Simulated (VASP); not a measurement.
# Zn on the In site in InP, part 7 of 8

Aim: the formation energy and local structure of Zn on the In site in InP. The start is a cell from a database of measured crystal structures.

VASP 6.6.1, plane waves and PAW; the level of theory is named at each step.

So far. Step 7 (Reference P): The run ended after 20 ionic steps, 0.091 eV below its first step, once forces and stress met EDIFFG = -0.02. Step 7 (Reference P): Energy at zero smearing: -23.03176 eV.

The database entry behind the starting cell differs from later determinations by our own check (0.1 to 0.3 % short, probably kX units), so it need not match the best structure at ambient conditions.

## Step 8: Relaxing the defect, spin collinear, charge 0

This step: PBEsol, spin-polarised, with small moments to start from; plane waves and PAW (Zn, In, P) (VASP 6.6.1).

System of this step: ZnIn26P27. The cell holds 54 atoms: 1 Zn, 26 In and 27 P. Cell: a = 12.581 Å, b = 12.581 Å, c = 12.581 Å, α = 60.0°, β = 60.0°, γ = 60.0°. It derives from InP. Nearest the centre at fractional (0.000, 0.000, 0.000): Zn1 at 0.02 Å, P48 at 2.58 Å, P52 at 2.59 Å, P36 at 2.59 Å, P54 at 2.61 Å, In2 at 4.19 Å, In3 at 4.19 Å, In4 at 4.19 Å.

Atoms within 3.3 Å of the defect's centre start slightly displaced, with symmetry off, so that a distortion can develop. The atoms relax at the host's fixed cell.

INCAR

```
SYSTEM = ZnIn26P27
PREC = Normal
ENCUT = 300
EDIFF = 1E-05
NELM = 120
ISMEAR = 0
SIGMA = 0.05
LREAL = Auto
ALGO = Fast
GGA = PS
NBANDS = 152
ISPIN = 2
MAGMOM = 0.6 0 0 0 0 0 0 0 0 0 0 0 0 0 0 0 0 0 0 0 0 0 0 0 0 0 0 0 0 0 0 0 0 0 0 0.6 0 0 0 0 0 0 0 0 0 0 0 0.6 0 0 0 0.6 0 0
LORBIT = 11
LWAVE = True
LCHARG = .TRUE.
KPAR = 4
NCORE = 2
IBRION = 2
NSW = 50
ISIF = 2
EDIFFG = -0.03
POTIM = 0.4
MAXMIX = 40
ISYM = 0
```

POSCAR

```
ZnIn26P27
1.0
    0.0000000000      8.8963207311      8.8963207311
    8.8963207311      0.0000000000      8.8963207311
    8.8963207311      8.8963207311      0.0000000000
Zn In P
1 26 27
Direct
    0.0006450800      0.0015145400      0.9989094400
    0.0000000000      0.0000000000      0.3333333300
    0.0000000000      0.0000000000      0.6666666700
    0.0000000000      0.3333333300      0.0000000000
    0.0000000000      0.3333333300      0.3333333300
    0.0000000000      0.3333333300      0.6666666700
    0.0000000000      0.6666666700      0.0000000000
    0.0000000000      0.6666666700      0.3333333300
    0.0000000000      0.6666666700      0.6666666700
    0.3333333300      0.0000000000      0.0000000000
    0.3333333300      0.0000000000      0.3333333300
    0.3333333300      0.0000000000      0.6666666700
    0.3333333300      0.3333333300      0.0000000000
    0.3333333300      0.3333333300      0.3333333300
    0.3333333300      0.3333333300      0.6666666700
    0.3333333300      0.6666666700      0.0000000000
    0.3333333300      0.6666666700      0.3333333300
    0.3333333300      0.6666666700      0.6666666700
    0.6666666700      0.0000000000      0.0000000000
    0.6666666700      0.0000000000      0.3333333300
    0.6666666700      0.0000000000      0.6666666700
    0.6666666700      0.3333333300      0.0000000000
    0.6666666700      0.3333333300      0.3333333300
    0.6666666700      0.3333333300      0.6666666700
    0.6666666700      0.6666666700      0.0000000000
    0.6666666700      0.6666666700      0.3333333300
    0.6666666700      0.6666666700      0.6666666700
    0.2500000000      0.2500000000      0.2500000000
    0.2500000000      0.2500000000      0.5833333300
    0.2500000000      0.2500000000      0.9166666700
    0.2500000000      0.5833333300      0.2500000000
    0.2500000000      0.5833333300      0.5833333300
    0.2500000000      0.5833333300      0.9166666700
    0.2500000000      0.9166666700      0.2500000000
    0.2500000000      0.9166666700      0.5833333300
    0.2520036500      0.9167572000      0.9122584200
    0.5833333300      0.2500000000      0.2500000000
    0.5833333300      0.2500000000      0.5833333300
    0.5833333300      0.2500000000      0.9166666700
    0.5833333300      0.5833333300      0.2500000000
    0.5833333300      0.5833333300      0.5833333300
    0.5833333300      0.5833333300      0.9166666700
    0.5833333300      0.9166666700      0.2500000000
    0.5833333300      0.9166666700      0.5833333300
    0.5833333300      0.9166666700      0.9166666700
    0.9166666700      0.2500000000      0.2500000000
    0.9166666700      0.2500000000      0.5833333300
    0.9172234400      0.2507339600      0.9173617400
    0.9166666700      0.5833333300      0.2500000000
    0.9166666700      0.5833333300      0.5833333300
    0.9166666700      0.5833333300      0.9166666700
    0.9150037000      0.9133206800      0.2516240800
    0.9166666700      0.9166666700      0.5833333300
    0.9210736000      0.9112562200      0.9139898400
```

KPOINTS

```
Automatic mesh
0
Gamma
2 2 2
0 0 0
```

PAW data sets: Zn, In and P (PBE family, release 64).

The run is started by

```console
$ mpirun -np 8 vasp_std
```

What it wrote:

```text
[banner, memory and clock lines left out]
running    8 mpi-ranks, on    1 nodes
 distrk:  each k-point on    2 cores,    4 groups
 distr:  one band on    2 cores,    1 groups

 POSCAR found type information on POSCAR ZnInP
 POSCAR found :  3 types and      54 ions
 [... a notice as in an earlier step ...]

 LDA part: xc-table for (Slater+PW92), standard interpolation
 POSCAR, INCAR and KPOINTS ok, starting setup
 FFT: planning ... GRIDC
 FFT: planning ... GRID_SOFT
 FFT: planning ... GRID
 WAVECAR not read
 entering main loop
       N       E                     dE             d eps       ncg     rms          rms(c)
DAV:   1     0.717912472107E+03    0.71791E+03   -0.58460E+04  4864   0.769E+02
DAV:   2    -0.171386477589E+03   -0.88930E+03   -0.84962E+03  5832   0.162E+02
DAV:   3    -0.249698092071E+03   -0.78312E+02   -0.77271E+02  5920   0.522E+01
DAV:   4    -0.251833835986E+03   -0.21357E+01   -0.21186E+01  6032   0.993E+00
DAV:   5    -0.251904390289E+03   -0.70554E-01   -0.70356E-01  6176   0.171E+00    0.288E+01
RMM:   6    -0.242948295351E+03    0.89561E+01   -0.15734E+01  4864   0.579E+00    0.166E+01
RMM:   7    -0.241818995065E+03    0.11293E+01   -0.15010E+01  4864   0.539E+00    0.569E+00
RMM:   8    -0.241727805106E+03    0.91190E-01   -0.14033E+00  4922   0.273E+00    0.335E+00
RMM:   9    -0.241615134529E+03    0.11267E+00   -0.58732E-01  4864   0.145E+00    0.106E+00
RMM:  10    -0.241622219093E+03   -0.70846E-02   -0.82115E-02  4928   0.697E-01    0.608E-01
RMM:  11    -0.241621993083E+03    0.22601E-03   -0.24812E-02  5058   0.314E-01    0.431E-01
RMM:  12    -0.241623073187E+03   -0.10801E-02   -0.53100E-03  5034   0.165E-01    0.187E-01
RMM:  13    -0.241623239990E+03   -0.16680E-03   -0.21042E-03  4896   0.951E-02    0.771E-02
RMM:  14    -0.241623277947E+03   -0.37957E-04   -0.49938E-04  5269   0.476E-02    0.719E-02
RMM:  15    -0.241623261056E+03    0.16891E-04   -0.12088E-04  4840   0.226E-02    0.282E-02
RMM:  16    -0.241623261603E+03   -0.54722E-06   -0.74618E-05  4569   0.149E-02
   1 F= -.24162326E+03 E0= -.24161663E+03  d E =-.241623E+03  mag=     0.0005
 curvature:   0.00 expect dE= 0.000E+00 dE for cont linesearch  0.000E+00
 trial: gam= 0.00000 g(F)=  0.235E+00 g(S)=  0.000E+00 ort = 0.000E+00 (trialstep = 0.100E+01)
 search vector abs. value=  0.235E+00
 bond charge predicted
       N       E                     dE             d eps       ncg     rms          rms(c)
DAV:   1    -0.241803284785E+03   -0.18002E+00   -0.42135E+00  5432   0.307E+00    0.101E+00
RMM:   2    -0.241823665629E+03   -0.20381E-01   -0.24985E-01  4864   0.910E-01    0.436E-01
RMM:   3    -0.241827468886E+03   -0.38033E-02   -0.42213E-02  4897   0.408E-01    0.244E-01
RMM:   4    -0.241827437992E+03    0.30894E-04   -0.73230E-03  4971   0.185E-01    0.193E-01
RMM:   5    -0.241827436696E+03    0.12957E-05   -0.24694E-03  4886   0.981E-02    0.950E-02
RMM:   6    -0.241827427681E+03    0.90154E-05   -0.61889E-04  5044   0.502E-02    0.422E-02
RMM:   7    -0.241827430859E+03   -0.31787E-05   -0.23861E-04  4854   0.261E-02    0.312E-02
RMM:   8    -0.241827428259E+03    0.26001E-05   -0.48878E-05  3882   0.136E-02
   2 F= -.24182743E+03 E0= -.24182043E+03  d E =-.204167E+00  mag=     0.0001
[...]
3 F= -.24204717E+03 E0= -.24204011E+03  d E =-.423907E+00  mag=    -0.0000
[...]
4 F= -.24205033E+03 E0= -.24204321E+03  d E =-.427068E+00  mag=     0.0000
[...]
5 F= -.24214093E+03 E0= -.24213370E+03  d E =-.906032E-01  mag=     0.0000
[...]
6 F= -.24215729E+03 E0= -.24215000E+03  d E =-.106961E+00  mag=     0.0000
[...]
7 F= -.24216938E+03 E0= -.24216205E+03  d E =-.120938E-01  mag=     0.0000
[...]
8 F= -.24217031E+03 E0= -.24216296E+03  d E =-.130163E-01  mag=     0.0001
 curvature:  -1.19 expect dE=-0.146E-02 dE for cont linesearch -0.283E-05
 trial: gam= 0.08285 g(F)=  0.123E-02 g(S)=  0.000E+00 ort = 0.165E-03 (trialstep = 0.181E+01)
 search vector abs. value=  0.133E-02
 bond charge predicted
       N       E                     dE             d eps       ncg     rms          rms(c)
DAV:   1    -0.242171313595E+03   -0.10041E-02   -0.68947E-02  4960   0.477E-01    0.151E-01
RMM:   2    -0.242172356151E+03   -0.10426E-02   -0.67054E-03  4864   0.153E-01    0.150E-01
RMM:   3    -0.242171701214E+03    0.65494E-03   -0.21393E-03  4864   0.863E-02    0.429E-02
RMM:   4    -0.242171757467E+03   -0.56253E-04   -0.62094E-04  4869   0.453E-02    0.587E-02
RMM:   5    -0.242171751517E+03    0.59495E-05   -0.12464E-04  4828   0.249E-02    0.412E-02
RMM:   6    -0.242171741736E+03    0.97818E-05   -0.24792E-05  3299   0.101E-02
   9 F= -.24217174E+03 E0= -.24216438E+03  d E =-.143497E-02  mag=     0.0002
 trial-energy change:   -0.001435  1 .order   -0.001394   -0.002248   -0.000540
 step:   2.2948(harm=  2.3830)  dis= 0.00513  next Energy=  -242.171815 (dE=-0.151E-02)
 reached required accuracy - stopping structural energy minimisation
 writing wavefunctions
```

It took 8 min on 8 MPI ranks of AMD EPYC 9R45, shared host; peak memory 6.1 GiB.

Parts of OUTCAR (step 8):

```text
   k-points           NKPTS =      8   k-points in BZ     NKDIM =      8   number of bands    NBANDS=    152

   NELECT =     225.0000    total number of electrons

 E-fermi :   3.1759

 spin component 1
 k-point     1 :       0.0000    0.0000    0.0000
  band No.  band energies     occupation
    ...
    106       2.6769      1.00000
    107       2.6775      1.00000
    108       2.7289      1.00000
    109       2.7294      1.00000
    110       2.7304      1.00000
    111       3.3891      0.00000
    112       3.3894      0.00000
    113       3.3900      0.00000
    114       3.8609      0.00000
    115       4.8611      0.00000
    ...

 k-point     2 :       0.5000    0.0000    0.0000
  band No.  band energies     occupation
    ...
    109       2.4911      1.00000
    110       3.0662      0.99904
    111       3.0668      0.99898
    112       3.1349      0.87720
    113       3.1356      0.87312
    114       4.7382      0.00000
    115       5.0129      0.00000
    116       5.0247      0.00000
    117       5.5263      0.00000
    118       5.5268      0.00000
    ...

  Total       -7.1350183     -7.1162241     -7.1533715      0.0185708     -0.0253467     -0.0090439
  in kB       -8.1179128     -8.0965296     -8.1387943      0.0211291     -0.0288384     -0.0102897
  external PRESSURE =      -8.1177456 kB  Pullay stress =       0.0000000 kB

 POSITION                                       TOTAL-FORCE (eV/Angst)
 -----------------------------------------------------------------------------------
     17.78778      8.89495      8.89819        -0.001971      0.001838     -0.006857
     11.82019     11.82141     17.75958         0.004392      0.007622      0.006679
     14.85925     14.86119     17.76450        -0.008494     -0.000017      0.009120
     11.82550     17.76697     11.82522        -0.001963      0.001618      0.000104
      5.93033     11.86182     11.85652         0.007872     -0.006564     -0.008185
      8.92607     14.86483     11.82442        -0.007932     -0.000598      0.001652
     14.85776     17.76791     14.86074         0.004678     -0.001313      0.006222
      8.92263     11.82789     14.86073        -0.003500     -0.009691      0.004156
     11.86556     14.82217     14.82322         0.007797     -0.004494     -0.011457
     17.76027     11.82393     11.82456         0.004227      0.002056      0.005983
     11.85498      5.92857     11.86142        -0.004161      0.008225     -0.006475
     14.85963      8.92108     11.82947         0.001412      0.002308     -0.009026
     11.85587     11.86426      5.93213        -0.006154     -0.006245      0.007310
      5.93157      5.93194      5.93419         0.006816      0.004366      0.009497
      8.89645      8.89674      5.92324        -0.002060     -0.002059     -0.000272
     14.86225     11.82521      8.92716        -0.004484     -0.002960     -0.010392
      8.89652      5.92291      8.89689        -0.002279      0.001171     -0.001230
     11.86854      8.89651      8.89622         0.008827     -0.001942      0.002033
     17.75686     14.86745     14.86731         0.007267     -0.004317     -0.006196
     11.82318      8.92390     14.86332         0.001391     -0.003319     -0.004976
     14.82352     11.86704     14.82264        -0.014797     -0.003955     -0.004209
     11.82501     14.86424      8.92533         0.000305     -0.000439     -0.006041
      5.92291      8.89638      8.89633         0.000849     -0.000526     -0.001504
      8.89650     11.86967      8.89589        -0.001680     -0.002317     -0.000522
[...]
-----------------------------------------------------------------------------------
    total drift:                                0.034567      0.008467      0.008368

  FREE ENERGIE OF THE ION-ELECTRON SYSTEM (eV)
  ---------------------------------------------------
  free  energy   TOTEN  =      -242.1717417357 eV

  energy  without entropy=     -242.1570276547  energy(sigma->0) =     -242.16438470

 magnetization (x)
# of ion       s       p       d       tot
------------------------------------------
    1       -0.000   0.000  -0.000  -0.000
    2        0.000   0.000   0.000   0.000
    3       -0.000  -0.000   0.000  -0.000
    4       -0.000   0.000  -0.000   0.000
    5       -0.000   0.000   0.000   0.000
    6       -0.000   0.000  -0.000   0.000
    7       -0.000  -0.000   0.000  -0.000
    8       -0.000   0.000   0.000  -0.000
    9       -0.000  -0.000   0.000  -0.000
   10       -0.000   0.000  -0.000   0.000
   11        0.000   0.000   0.000   0.000
   12        0.000   0.000  -0.000   0.000
   13       -0.000   0.000   0.000   0.000
   14       -0.000  -0.000   0.000  -0.000
   15        0.000   0.000   0.000   0.000
   16       -0.000   0.000   0.000   0.000
   17       -0.000   0.000   0.000   0.000
   18        0.000   0.000   0.000   0.000
   19       -0.000  -0.000   0.000  -0.000
   20       -0.000   0.000  -0.000   0.000
   21       -0.000  -0.000   0.000   0.000
   22       -0.000   0.000  -0.000   0.000
   23        0.000   0.000   0.000   0.000
[...]
--------------------------------------------------
tot          0.000   0.000   0.000   0.000

[... 4 parts as in an earlier step ...]

[... 14 further parts left out ...]
```

Step by step:

| step | energy less that of the first step (eV) | largest force (eV/Å) |
| --- | --- | --- |
| 1 | 0.0000 | 1.2827 |
| 2 | -0.2042 | 0.9423 |
| 3 | -0.4239 | 0.6753 |
| 4 | -0.4271 | 0.6145 |
| 5 | -0.5177 | 0.3085 |
| 6 | -0.5340 | 0.1989 |
| 7 | -0.5461 | 0.0673 |
| 8 | -0.5470 | 0.0510 |
| 9 | -0.5485 | 0.0196 |

The atoms that moved most (Å):

```csv
atom,dx,dy,dz,length
P54,0.157,0.084,0.106,0.207
P52,-0.088,-0.099,0.138,0.191
P36,0.129,-0.079,-0.111,0.187
P48,-0.109,0.087,-0.108,0.177
In19,-0.036,0.040,0.040,0.067
In2,-0.042,-0.040,-0.033,0.067
In10,-0.032,-0.038,-0.037,0.062
In6,0.030,0.038,-0.037,0.061
```

Numbers from this step:

| Item | Value |
| --- | --- |
| electronic cycles | 80 |
| electrons | 225 |
| free energy (TOTEN) | -242.1717 eV |
| energy at zero smearing | -242.1644 eV |
| Fermi energy | 3.176 eV |

The spin moment in the PAW sphere vanishes on all atoms.

Valence density in the ac plane at fractional y = 0.000, through the centre, with atoms of Zn and In within 0.45 Å of it. It is the smooth field of the valence electrons, not physical close to the nuclei.

Ten steps, logarithmic in the rise over the least value, from '0' (0 e/Å³) to '9' (14 e/Å³), each cell a mean:
```
98532222221001122222221001222222247
45422333322111122233222111222333323
22112233332211112233322211112233332
11111123332111111123332111111123332
11100112222111001112222111001112222
11100011222211100111222211100111222
11111111111111111111111111111111111
01111111110001111111110001111111110
01122222221101122222221001222222221
11122233322211122233222111222333222
11112233332211112233322211112233322
11111122332211111123332111111223322
11100112222211001112222111001112222
11100011222211100011222211100111222
11111111111111111111111111111111111
01111111111001111111110001111111110
00122222221001122222221001122222211
11122233322211122233222111222233222
11112233332211112233332211122333322
11111122332211111123332111111233332
11100112222211001112222111001122332
21100011222211100011222211100112232
63111111111111111111111111111112367
97421111110001111111110001111112379
```
Columns run along a (12.6 Å), rows up along c (12.6 Å). Atoms in or near the plane, at fractional coordinates: Zn at (0.00, 0.00), In at (0.00, 0.33), In at (0.00, 0.67), In at (0.33, 0.00), In at (0.33, 0.33), In at (0.33, 0.67), In at (0.67, 0.00), In at (0.67, 0.33), In at (0.67, 0.67).

The run ended after 9 ionic steps, 0.548 eV below its first step, once the forces on the free atoms met EDIFFG = -0.03.

The 4 first neighbours (P) lie 2.57 Å from the site in the perfect crystal and 2.40 Å on average from the atom on it after the relaxation (-6.5 %).

Levels at the Fermi energy are partly filled: the carrier is shared among close levels or spread over a band.

(Continued in part 8 of 8.)

[Lines on the potential files, build, host, timing and source positions are cut from VASP's logs without a mark.]

[Logs are printed without paths, hosts, clocks, repeated set-up lines and the standing remarks that a program may print on its own settings, such as how far it seeks lower states.]

[Hosts, paths, dates, database ids (printed as entryN), source tags and the programs' standing remarks are cut or masked in the printed files.]

[In band tables of VASP the shares of atoms and orbitals are scaled to a sum of 1 inside the atoms' spheres.]

[Runs that stopped without an error message from VASP are left out.]
